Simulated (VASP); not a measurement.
# LiSe (R-3m) in VASP: single point with PBE

Aim: the single point of LiSe with PBE.

Everything below comes from runs of VASP 6.6.1. Logs are shortened: lines on timing, memory, paths and dates and some standing lists are left out, and cuts for length are marked.

## (1) The cell of the first run

The structure is trigonal, space group R-3m (No. 166). Conventional cell: a = 4.357 Å, b = 4.357 Å, c = 6.375 Å, α = 90.00°, β = 90.00°, γ = 120.00°. Around Se (site symmetry -3m) lie 6 Li at 2.73 Å. Around Li (site symmetry -3m) lie 6 Se at 2.73 Å.

The cell comes from a database or a generator and needn't be the stable form of this composition.

## (2) Single point, PBE (strain)

File INCAR:

```
SYSTEM = LiSe
ALGO = Normal ; EDIFF = 1E-7
ENCUT = 520 ; GGA = PE
ISIF = 2 ; ISMEAR = -1
LASPH = .True. ; LCHARG = .True.
LELF = .True. ; LREAL = .False.
LVHAR = .True. ; LWAVE = .False.
NBANDS = 12 ; NELM = 100
PREC = Accurate ; SIGMA = 0.1
```

File KPOINTS:

```
k-points
0
Gamma
  9 9 9
  0 0 0
```

File POSCAR:

```
LiSe
1.0
    2.1786209471      1.2578273890      2.1248861586
   -2.1786209471      1.2578273890      2.1248861586
    0.0000000000     -2.5156547818      2.1248861563
Se Li
1 1
Direct
    0.5000000000      0.5000000000      0.5000000000
    0.0000000000      0.0000000000      0.0000000000
```

Potentials or basis: VASP PAW PBE potentials, release 64 (Se, Li_sv).

Launch:

```bash
> cat potpaw_PBE.64/Se/POTCAR potpaw_PBE.64/Li_sv/POTCAR > POTCAR
> mpirun -np 1 vasp_std > vasp.out
```

OUTCAR:

```text
SYSTEM = LiSe
   EDIFF = 1E-7
   ENCUT = 520
   GGA = PE
   ISIF = 2
   ISMEAR = -1
   LASPH = .True.
   LREAL = .False.
   NELM = 100
   PREC = Accurate

 ion  position               nearest neighbor table
   1  0.500  0.500  0.500-
   2  0.000  0.000  0.000-

  LATTYP: Found a trigonal (rhomboedric) cell.
 ALAT       =     3.2929713267
 COS(alpha) =     0.1245780185

  Lattice vectors:

 A1 = (   2.1786209471,   1.2578273890,   2.1248861586)
 A2 = (  -2.1786209471,   1.2578273890,   2.1248861586)
 A3 = (   0.0000000000,  -2.5156547818,   2.1248861563)

Analysis of symmetry for initial positions (statically):
=====================================================================
 Subroutine PRICEL returns:
 Original cell was already a primitive cell.

 Routine SETGRP: Setting up the symmetry group for a
 trigonal (rhombohedral) supercell.

 Subroutine GETGRP returns: Found 12 space group operations
 (whereof 12 operations were pure point group operations)
 out of a pool of 12 trial point group operations.

The static configuration has the point symmetry D_3d.

Analysis of symmetry for dynamics (positions and initial velocities):
=====================================================================
 Subroutine PRICEL returns:
 Original cell was already a primitive cell.

 Routine SETGRP: Setting up the symmetry group for a
 trigonal (rhombohedral) supercell.

 Subroutine GETGRP returns: Found 12 space group operations
 (whereof 12 operations were pure point group operations)
 out of a pool of 12 trial point group operations.

The dynamic configuration has the point symmetry D_3d.

 Subroutine INISYM returns: Found 12 space group operations
 (whereof 12 operations are pure point group operations),
 and found     1 'primitive' translations

----------------------------------------------------------------------------------------

                                     Primitive cell

  volume of cell :      34.9373

  direct lattice vectors                    reciprocal lattice vectors
     2.178620947  1.257827389  2.124886159     0.229502980  0.132503607  0.156871149
    -2.178620947  1.257827389  2.124886159    -0.229502980  0.132503607  0.156871149
     0.000000000 -2.515654782  2.124886156     0.000000000 -0.265007215  0.156871149

  length of vectors
     3.292971327  3.292971327  3.292971327     0.307956785  0.307956785  0.307956785

  position of ions in fractional coordinates (direct lattice)
     0.500000000  0.500000000  0.500000000
     0.000000000  0.000000000  0.000000000

  ion indices of the primitive-cell ions
   primitive index   ion index
                 1           1
                 2           2

----------------------------------------------------------------------------------------

 KPOINTS: k-points

Automatic generation of k-mesh.
 Grid dimensions read from file:
 generate k-points for:    9    9    9

 Generating k-lattice:

  Cartesian coordinates                     Fractional coordinates (reciprocal lattice)
     0.025500331  0.014722623  0.017430128     0.111111111 -0.000000000  0.000000000
    -0.025500331  0.014722623  0.017430128    -0.000000000  0.111111111  0.000000000
     0.000000000 -0.029445246  0.017430128    -0.000000000 -0.000000000  0.111111111

  Length of vectors
     0.034217421  0.034217421  0.034217421

  Shift w.r.t. Gamma in fractional coordinates (k-lattice)
     0.000000000  0.000000000  0.000000000

 Subroutine IBZKPT returns following result:
 ===========================================

 Found     85 irreducible k-points:

 Following reciprocal coordinates:
            Coordinates               Weight
  0.000000  0.000000  0.000000      1.000000
  0.111111 -0.000000  0.000000      6.000000
  0.222222 -0.000000  0.000000      6.000000
  0.333333 -0.000000 -0.000000      6.000000
  0.444444 -0.000000  0.000000      6.000000
  0.111111  0.111111  0.000000      6.000000
[... 16 lines left out ...]
 -0.333333  0.333333  0.000000      6.000000
  0.444444  0.444444  0.000000      6.000000
 [... further k-points ...]
   k-points           NKPTS =     85   k-points in BZ     NKDIM =     85   number of bands    NBANDS=     12
   number of dos      NEDOS =    301   number of ions     NIONS =      2
   total plane-waves  NPLWV =  13824
   dimension x,y,z NGX =    24 NGY =   24 NGZ =   24
   dimension x,y,z NGXF=    48 NGYF=   48 NGZF=   48
   ions per type =               1   1
   NGX,Y,Z   is equivalent  to a cutoff of  12.12, 12.12, 12.12 a.u.
   NGXF,Y,Z  is equivalent  to a cutoff of  24.23, 24.23, 24.23 a.u.
 SYSTEM =  LiSe
   PREC   = accura    normal or accurate (medium, high low for compatibility)
   ISTART =      0    job   : 0-new  1-cont  2-samecut
   ICHARG =      2    charge: 1-file 2-atom 10-const
   ISPIN  =      1    spin polarized calculation?
   LNONCOLLINEAR =      F non collinear calculations
   LSORBIT =      F    spin-orbit coupling
   LASPH  =      T    aspherical Exc in radial PAW
   ENCUT  =  520.0 eV  38.22 Ry    6.18 a.u.   6.12  6.12  6.12*2*pi/ulx,y,z
   NELM   =    100;   NELMIN=  2; NELMDL= -5     # of ELM steps
   EDIFF  = 0.1E-06   stopping-criterion for ELM
   LREAL  =      F    real-space projection
   EDIFFG = 0.1E-05   stopping-criterion for IOM
   NSW    =      0    number of steps for IOM
   IBRION =     -1    ionic relax: 0-MD 1-quasi-New 2-CG
   NFREE  =      0    steps in history (QN), initial steepest desc. (CG)
   ISIF   =      2    stress and relaxation
   ISYM   =      2    0-nonsym 1-usesym 2-fastsym
   POTIM  = 0.5000    time-step for ionic-motion
   TEBEG  =    0.0;   TEEND  =   0.0 temperature during run
   PSTRESS=    0.0 pullay stress
   NELECT =       9.0000    total number of electrons
   NUPDOWN=      -1.0000    fix difference up-down
   EMIN   =  10.00;   EMAX   =-10.00  energy-range for DOS
   EFERMI =   0.00;   METHOD = LEGACY
   ISMEAR =    -1;   SIGMA  =   0.10  broadening in eV -4-tet -1-fermi 0-gaus
   EFERMI_NEDOS =   21; number of points for ismear=-14 and -15
   IALGO  =     38    algorithm
   IMIX   =      4    mixing-type and parameters
     AMIX     =   0.40;   BMIX     =  1.00
     AMIX_MAG =   1.60;   BMIX_MAG =  1.00
  volume/ion in A,a.u.               =      17.47       117.88
  Fermi-wavevector in a.u.,A,eV,Ry     =   1.041660  1.968451 14.763063  1.085055
  Thomas-Fermi vector in A             =   2.176290
   LORBIT       =      0    0 simple, 1 ext, 2 COOP (PROOUT), +10 PAW based schemes
   GGA     = PE    functional components
[... 5 lines left out ...]
 non-spin polarized calculation
  energy-cutoff  :      520.00
  volume of cell :       34.94
 maximum number of plane-waves:       959
   NGX = 13   NGY = 13   NGZ = 13

 number of electron       9.0000002 magnetization

 Free energy of the ion-electron system (eV)
  ---------------------------------------------------
  ext. energy  EPLUGINS =         0.00000000
  ---------------------------------------------------
  free energy    TOTEN  =        -6.77458850 eV

  energy without entropy =       -6.73763078  energy(sigma->0) =       -6.75610964

 E-fermi :   3.4020     XC(G=0):  -9.3229

 val. band max:        3.3515931729   @ k =  -0.2222   0.4444   0.1111
 cond. band min:       3.4256853562   @ k =   0.4444   0.1111   0.1111
 fundamental gap:      0.0740921834
 Fermi energy:         3.4019983090

 k-point     1 :       0.0000    0.0000    0.0000
  band No.  band energies     occupation
      1     -42.5211      2.00000
      2     -10.3453      2.00000
      3       2.9103      1.98547
      4       2.9103      1.98547
      5       3.8477      0.02294
      6       8.0084      0.00000
      7      10.0140      0.00000
      8      10.0140      0.00000
      9      14.8303      0.00000
     10      16.2016      0.00000
     11      16.2016      0.00000
     12      18.5423      0.00000

 k-point     2 :       0.1111   -0.0000    0.0000
  band No.  band energies     occupation
      1     -42.5207      2.00000
      2     -10.2548      2.00000
      3       2.1945      1.99999
      4       2.9958      1.96616
      5       3.7221      0.07828
      6       8.3253      0.00000
      7      10.1704      0.00000
      8      10.8929      0.00000
      9      14.4575      0.00000
     10      14.9605      0.00000
     11      16.1754      0.00000
     12      19.0472      0.00000

 k-point     3 :       0.2222   -0.0000    0.0000
  band No.  band energies     occupation
      1     -42.5199      2.00000
      2     -10.0077      2.00000
      3       0.6401      2.00000
      4       3.2299      1.69648
      5       3.8496      0.02250
      6       8.5395      0.00000
      7      10.5833      0.00000
      8      12.5050      0.00000
      9      13.3463      0.00000
     10      14.3551      0.00000
     11      16.1803      0.00000
     12      18.9595      0.00000

 k-point     4 :       0.3333   -0.0000   -0.0000
  band No.  band energies     occupation
      1     -42.5189      2.00000
      2      -9.6869      2.00000
      3      -0.7517      2.00000
      4       3.5355      0.41664
      5       4.0920      0.00201
      6       8.5621      0.00000
      7      10.8434      0.00000
      8      12.5460      0.00000
      9      12.6620      0.00000
     10      14.6077      0.00000
     11      17.5629      0.00000
     12      17.8007      0.00000

 k-point     5 :       0.4444   -0.0000    0.0000
  band No.  band energies     occupation
      1     -42.5183      2.00000
      2      -9.4465      2.00000
      3      -1.5608      2.00000
      4       3.7663      0.05101
      5       4.2782      0.00031
      6       8.5031      0.00000
      7      10.5159      0.00000
      8      12.7385      0.00000
      9      13.0310      0.00000
     10      14.0107      0.00000
     11      15.9091      0.00000
     12      18.3994      0.00000
[... 228 lines left out ...]
      1     -42.5162      2.00000
      2      -8.7829      2.00000
      3      -0.9286      2.00000
      4       0.1893      2.00000
      5       4.3164      0.00021
      6       7.4173      0.00000
      7      11.0003      0.00000
      8      13.2286      0.00000
      9      13.9314      0.00000
     10      14.4447      0.00000
     11      17.0711      0.00000
     12      17.7222      0.00000

 k-point    22 :      -0.4444    0.3333    0.0000
  band No.  band energies     occupation
      1     -42.5162      2.00000
      2      -8.7517      2.00000
      3      -1.0289      2.00000
      4       0.0598      2.00000
      5       4.3851      0.00011
      6       7.8118      0.00000
      7      10.9873      0.00000
      8      12.5516      0.00000
      9      13.8537      0.00000
     10      14.6418      0.00000
     11      16.9975      0.00000
     12      18.7685      0.00000

 k-point    23 :      -0.3333    0.3333    0.0000
  band No.  band energies     occupation
      1     -42.5167      2.00000
      2      -8.9790      2.00000
      3      -0.3820      2.00000
      4      -0.1646      2.00000
      5       4.3041      0.00024
      6       8.8975      0.00000
      7      10.7874      0.00000
      8      11.8468      0.00000
      9      14.3537      0.00000
     10      14.5713      0.00000
     11      17.0810      0.00000
     12      19.5549      0.00000

 k-point    24 :       0.4444    0.4444    0.0000
  band No.  band energies     occupation
      1     -42.5156      2.00000
      2      -8.5249      2.00000
      3      -1.0105      2.00000
      4      -0.3671      2.00000
      5       4.4377      0.00006
      6       6.7246      0.00000
      7      11.6522      0.00000
      8      12.9772      0.00000
      9      13.8789      0.00000
     10      15.2096      0.00000
     11      16.0218      0.00000
     12      16.8678      0.00000

 [... further k-points ...]
[... 5 lines left out ...]
  --------------------------------------------------------------------------------------
  -------------------------------------------------------------------------------------
  Total        0.2621368      0.2621368      0.2177064      0.0000000      0.0000000      0.0000000
  in kB       12.0212302     12.0212302      9.9837163      0.0000000      0.0000000      0.0000000
  external PRESSURE =      11.3420589 kB  Pullay stress =       0.0000000 kB

 VOLUME and BASIS-vectors are now :
 -----------------------------------------------------------------------------
  energy-cutoff  :      520.00
  volume of cell :       34.94
      direct lattice vectors                 reciprocal lattice vectors
     2.178620947  1.257827389  2.124886159     0.229502980  0.132503607  0.156871149
    -2.178620947  1.257827389  2.124886159    -0.229502980  0.132503607  0.156871149
     0.000000000 -2.515654782  2.124886156     0.000000000 -0.265007215  0.156871149

 POSITION                                       TOTAL-FORCE (eV/Angst)
 -----------------------------------------------------------------------------------
      0.00000     -0.00000      3.18733        -0.000000      0.000000     -0.000000
      0.00000      0.00000      0.00000         0.000000     -0.000000      0.000000
 -----------------------------------------------------------------------------------
    total drift:                                0.000000      0.000000     -0.000000

  FREE ENERGIE OF THE ION-ELECTRON SYSTEM (eV)
  ---------------------------------------------------
  free  energy   TOTEN  =        -6.7745884989 eV

  energy  without entropy=       -6.7376307819  energy(sigma->0) =       -6.75610964
```

It took 8.3 s on 1 thread of Intel Xeon 6975P-C (Granite Rapids), shared host; peak memory 0.15 GiB.

What came out:

```yaml
Free_energy: -6.7746 eV
Band_gap_on_the_k_mesh: none (metal or under the smearing width)
```

Levels at points of the mesh, in eV from the Fermi level:
```tsv
k point	band 3	band 4	band 5	band 6	band 7	band 8
(0.00, 0.00, 0.00)	-0.49	-0.49	0.45	4.61	6.61	6.61
```

Caveat: the cutoff is under 1.25 times the usual one of these potentials, so pressure, stress and relaxed cells hold a basis-set (Pulay) error.
